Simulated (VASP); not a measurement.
# HfO2 (Fm-3m) in VASP: further runs, part 2 of 3

VASP 6.6.1.

## (3) G0W0 quasiparticle levels, PBE

The input, POSCAR:

```
HfO2
1.0
    0.0000000000      2.5575000000      2.5575000000
    2.5575000000      0.0000000000      2.5575000000
    2.5575000000      2.5575000000      0.0000000000
Hf O
1 2
Direct
    0.0000000000      0.0000000000      0.0000000000
    0.7500000000      0.7500000000      0.7500000000
    0.2500000000      0.2500000000      0.2500000000
```

The input, INCAR.step1:

```
SYSTEM = HfO2
PREC = Accurate ; ENCUT = 450
EDIFF = 1E-8 ; ISMEAR = 0
SIGMA = 0.01 ; LREAL = .FALSE.
LASPH = .TRUE. ; NELM = 100
ALGO = Normal ; LWAVE = .TRUE.
LCHARG = .FALSE. ; GGA = PE
```

The input, INCAR.step2:

```
SYSTEM = HfO2
PREC = Accurate ; ENCUT = 450
EDIFF = 1E-8 ; ISMEAR = 0
SIGMA = 0.01 ; LREAL = .FALSE.
LASPH = .TRUE. ; NELM = 1
ALGO = Exact ; LWAVE = .TRUE.
LCHARG = .FALSE. ; GGA = PE
NBANDS = 92 ; LOPTICS = .TRUE.
ISTART = 1
```

The input, INCAR.step3:

```
SYSTEM = HfO2
PREC = Accurate ; ENCUT = 450
EDIFF = 1E-8 ; ISMEAR = 0
SIGMA = 0.01 ; LREAL = .FALSE.
LASPH = .TRUE. ; ALGO = EVGW0
LWAVE = .FALSE. ; LCHARG = .FALSE.
GGA = PE ; NELMGW = 1
NBANDS = 92 ; ENCUTGW = 200
NOMEGA = 48 ; PRECFOCK = Fast
ISTART = 1 ; NBANDSGW = 20
```

The input, KPOINTS:

```
Automatic mesh
0
G
  3 3 3
  0 0 0
```

Potentials or basis: VASP PAW PBE potentials, release 64 (Hf_sv_GW, O_GW).

Launch:

```
$ cat potpaw_PBE.64/Hf_sv_GW/POTCAR potpaw_PBE.64/O_GW/POTCAR > POTCAR
$ cp INCAR.step1 INCAR
$ mpirun -np 1 vasp_std > vasp.out
$ cp INCAR.step2 INCAR
$ mpirun -np 1 vasp_std > vasp.out
$ cp INCAR.step3 INCAR
$ mpirun -np 1 vasp_std > vasp.out
```

OUTCAR:

```text
SYSTEM = HfO2
   PREC = Accurate
   ENCUT = 450
   EDIFF = 1E-8
   ISMEAR = 0
   LREAL = .FALSE.
   LASPH = .TRUE.
   GGA = PE
   NELMGW = 1
   ENCUTGW = 200
   PRECFOCK = Fast
   ISTART = 1

 Found      4 irreducible k-points:

 Following reciprocal coordinates:
            Coordinates               Weight
  0.000000  0.000000  0.000000      1.000000
  0.333333  0.000000  0.000000      8.000000
  0.333333  0.333333  0.000000      6.000000
 -0.333333  0.333333  0.000000     12.000000
   k-points           NKPTS =      4   k-points in BZ     NKDIM =     27   number of bands    NBANDS=     92
   number of dos      NEDOS =    301   number of ions     NIONS =      3
   total plane-waves  NPLWV =  21952
   dimension x,y,z NGX =    28 NGY =   28 NGZ =   28
   dimension x,y,z NGXF=    56 NGYF=   56 NGZF=   56
   ions per type =               1   2
   NGX,Y,Z   is equivalent  to a cutoff of  12.87, 12.87, 12.87 a.u.
   NGXF,Y,Z  is equivalent  to a cutoff of  25.74, 25.74, 25.74 a.u.
 SYSTEM =  HfO2
   PREC   = accura    normal or accurate (medium, high low for compatibility)
   ISTART =      1    job   : 0-new  1-cont  2-samecut
   ICHARG =      0    charge: 1-file 2-atom 10-const
   ISPIN  =      1    spin polarized calculation?
   LNONCOLLINEAR =      F non collinear calculations
   LSORBIT =      F    spin-orbit coupling
   LASPH  =      T    aspherical Exc in radial PAW
   ENCUT  =  450.0 eV  33.07 Ry    5.75 a.u.   6.26  6.26  6.26*2*pi/ulx,y,z
   NELM   =     60;   NELMIN=  2; NELMDL=  0     # of ELM steps
   EDIFF  = 0.1E-07   stopping-criterion for ELM
   LREAL  =      F    real-space projection
   EDIFFG = 0.1E-06   stopping-criterion for IOM
   NSW    =      0    number of steps for IOM
   IBRION =     -1    ionic relax: 0-MD 1-quasi-New 2-CG
   NFREE  =      0    steps in history (QN), initial steepest desc. (CG)
   ISIF   =      0    stress and relaxation
   ISYM   =      3    0-nonsym 1-usesym 2-fastsym
   POTIM  = 0.5000    time-step for ionic-motion
   TEBEG  =    0.0;   TEEND  =   0.0 temperature during run
   PSTRESS=    0.0 pullay stress
   NELECT =      24.0000    total number of electrons
   NUPDOWN=      -1.0000    fix difference up-down
   EMIN   =  10.00;   EMAX   =-10.00  energy-range for DOS
   EFERMI =   0.00;   METHOD = LEGACY
   ISMEAR =     0;   SIGMA  =   0.01  broadening in eV -4-tet -1-fermi 0-gaus
   EFERMI_NEDOS =   21; number of points for ismear=-14 and -15
   IALGO  =     38    algorithm
   IMIX   =      4    mixing-type and parameters
     AMIX     =   0.40;   BMIX     =  1.00
     AMIX_MAG =   1.60;   BMIX_MAG =  1.00
  volume/ion in A,a.u.               =      11.15        75.26
  Fermi-wavevector in a.u.,A,eV,Ry     =   1.465502  2.769396 29.221160  2.147695
  Thomas-Fermi vector in A             =   2.581351
   LORBIT       =      0    0 simple, 1 ext, 2 COOP (PROOUT), +10 PAW based schemes
   GGA     = PE    functional components
   LHFCALC =     T    Hartree Fock is set to
   PRECFOCK=fast      Normal, Fast or Accurate (Low or Medium for compatibility)
   ENCUT4O =  -1.0   cutoff for four orbital integrals eV
   NKREDX  =     1    reduce k-point grid by
   NKREDY  =     1    reduce k-point grid by
   NKREDZ  =     1    reduce k-point grid by
   AEXX    =    1.0000 exact exchange contribution
   HFSCREEN=    0.0000 screening length (either q_TF or 0.3 A-1)
   HFSCREENC=   0.0000 screening length for correlation (either q_TF or 0.3 A-1)
   ENCUTFOCK=  -1.0 apply spherical cutoff to Coloumb kernel
   IVDW    =     0    specifies the selected vdW correction
   LEPSILON=     F    determine dielectric tensor
   LRPA    =     F    only Hartree local field effects (RPA)
   LRPAFORCE           =     F    calculate RPA forces
   ENCUTGW             = 200.0    cutoff for response function in eV
   ENCUTGWSOFT         = 160.0    soft cutoff for Coulomb kernel in GW response function in eV
   ENCUTLF             =  -1.0    cutoff for local field effects
   NELMGW              =     1    number of iterations in solving QP/BSE equation
   NELMHF              =     1    number of iterations in the inner HF iteration
   NKREDLFX            =     1    NKREDLFY  =   1   NKREDLFZ  =   1
 non-spin polarized calculation
 Gauss-broadening in eV      SIGMA  =   0.01
  energy-cutoff  :      450.00
  volume of cell :       33.46
 maximum number of plane-waves:       745
 NGX is ok and might be reduce to    28
  NGX = 14; NGY = 14; NGZ = 14
   NGX = 13   NGY = 13   NGZ = 13
 maximum number of plane-waves:       220

 QP shifts <psi_nk| G(iteration)W_0 |psi_nk>: iteration 1
 for sc-GW calculations column KS-energies equals QP-energies in previous step
 and V_xc(KS)=  KS-energies - (<T + V_ion + V_H > + <T+V_H+V_ion>^1  + <V_x>^1)

 k-point   1 :       0.0000    0.0000    0.0000
  band No.  KS-energies  QP-energies   sigma(KS)   V_xc(KS)     V^pw_x(r,r')   Z            occupation Imag(sigma)

      1     -54.6395     -55.5220     -22.1086     -20.6351     -35.0507       0.5989       2.0000       2.0620
      2     -23.0906     -25.1527     -22.0068     -19.3260     -28.0334       0.7692       2.0000       0.6616
      3     -23.0906     -25.1527     -22.0068     -19.3260     -28.0334       0.7692       2.0000       0.6616
      4     -23.0906     -25.1527     -22.0068     -19.3260     -28.0334       0.7692       2.0000       0.6616
      5     -11.9119     -13.5805     -20.9072     -18.5124     -30.3041       0.6967       2.0000       1.5895
      6      -8.9758     -10.6956     -23.0305     -20.6684     -31.9916       0.7281       2.0000       1.3690
[... 12 lines left out ...]
     19      20.6093      21.2625      -9.2739     -10.0620      -4.1801       0.8288       0.0000      -0.4791
     20      20.6093      21.2625      -9.2739     -10.0620      -4.1801       0.8288       0.0000      -0.4791

 k-point   2 :       0.3333    0.0000    0.0000
  band No.  KS-energies  QP-energies   sigma(KS)   V_xc(KS)     V^pw_x(r,r')   Z            occupation Imag(sigma)

      1     -54.6308     -55.5260     -22.1236     -20.6428     -35.0499       0.6045       2.0000       2.0649
      2     -23.3841     -25.4165     -21.7985     -19.1125     -28.1319       0.7567       2.0000       0.8452
      3     -23.1246     -25.1972     -21.9965     -19.3010     -28.0476       0.7689       2.0000       0.6830
      4     -23.1246     -25.1972     -21.9965     -19.3010     -28.0476       0.7689       2.0000       0.6830
      5     -10.9509     -12.6457     -21.5864     -19.1838     -30.6984       0.7054       2.0000       1.4894
      6      -9.6535     -11.3761     -22.5380     -20.1610     -31.4556       0.7247       2.0000       1.3878
[... 12 lines left out ...]
     19      18.5543      19.1653     -11.6677     -12.4225      -6.6291       0.8094       0.0000      -0.4438
     20      23.7307      24.6951     -10.1685     -11.3426      -4.6874       0.8214       0.0000      -0.6410

 k-point   3 :       0.3333    0.3333    0.0000
  band No.  KS-energies  QP-energies   sigma(KS)   V_xc(KS)     V^pw_x(r,r')   Z            occupation Imag(sigma)

      1     -54.6276     -55.5309     -22.1293     -20.6437     -35.0498       0.6080       2.0000       2.0655
      2     -23.4020     -25.4063     -21.7704     -19.1132     -28.1467       0.7543       2.0000       0.8554
      3     -23.1731     -25.2407     -21.9742     -19.2606     -28.0615       0.7619       2.0000       0.7150
      4     -23.1731     -25.2407     -21.9742     -19.2606     -28.0615       0.7619       2.0000       0.7150
      5     -10.4577     -12.1742     -22.0026     -19.5972     -30.8556       0.7136       2.0000       1.4015
      6      -9.9669     -11.6715     -22.2896     -19.9139     -31.3761       0.7175       2.0000       1.4385
[... 12 lines left out ...]
     19      20.3768      21.0186     -11.7217     -12.5091      -6.2979       0.8150       0.0000      -0.6303
     20      23.1037      24.1017     -10.9499     -12.1784      -5.3098       0.8124       0.0000      -0.6975

 k-point   4 :      -0.3333    0.3333    0.0000
  band No.  KS-energies  QP-energies   sigma(KS)   V_xc(KS)     V^pw_x(r,r')   Z            occupation Imag(sigma)

      1     -54.6248     -55.5404     -22.1343     -20.6463     -35.0495       0.6153       2.0000       2.0667
      2     -23.3633     -25.3987     -21.8169     -19.1370     -28.1342       0.7595       2.0000       0.8312
      3     -23.3377     -25.3978     -21.8465     -19.1442     -28.1159       0.7624       2.0000       0.8161
      4     -23.1653     -25.2391     -21.9790     -19.2689     -28.0602       0.7652       2.0000       0.7088
      5     -10.2333     -11.9354     -22.1586     -19.7736     -31.1369       0.7136       2.0000       1.4191
      6      -9.9690     -11.6813     -22.3866     -20.0050     -31.2561       0.7189       2.0000       1.3790
[... 12 lines left out ...]
     19      19.9029      20.5550     -12.9817     -13.7918      -7.6065       0.8050       0.0000      -0.5470
     20      21.6106      22.6496     -11.3463     -12.6287      -5.9351       0.8102       0.0000      -0.5888
```

Wall time 37 s (1 thread of AMD EPYC 9R45 (Zen 5), shared host); peak memory 0.2 GiB.

These settings aren't checked as converged: the numbers below hold their error.

Results:

* Band gap on the k mesh, mean-field level: 4.40 eV, direct
* Quasiparticle gap: 6.03 eV
* Least direct quasiparticle gap: 6.04 eV

Caveat: the k mesh is coarse (spacing up to 0.71 Å⁻¹), so the values aren't converged; bands, screening cutoff and mesh are small and nothing is extrapolated, so the quasiparticle values aren't converged; spin-orbit coupling is left out, which moves the levels of the heavy elements; an odd mesh through Γ misses points on the zone boundary, where band edges often lie.

(Continued in part 3 of 3.)
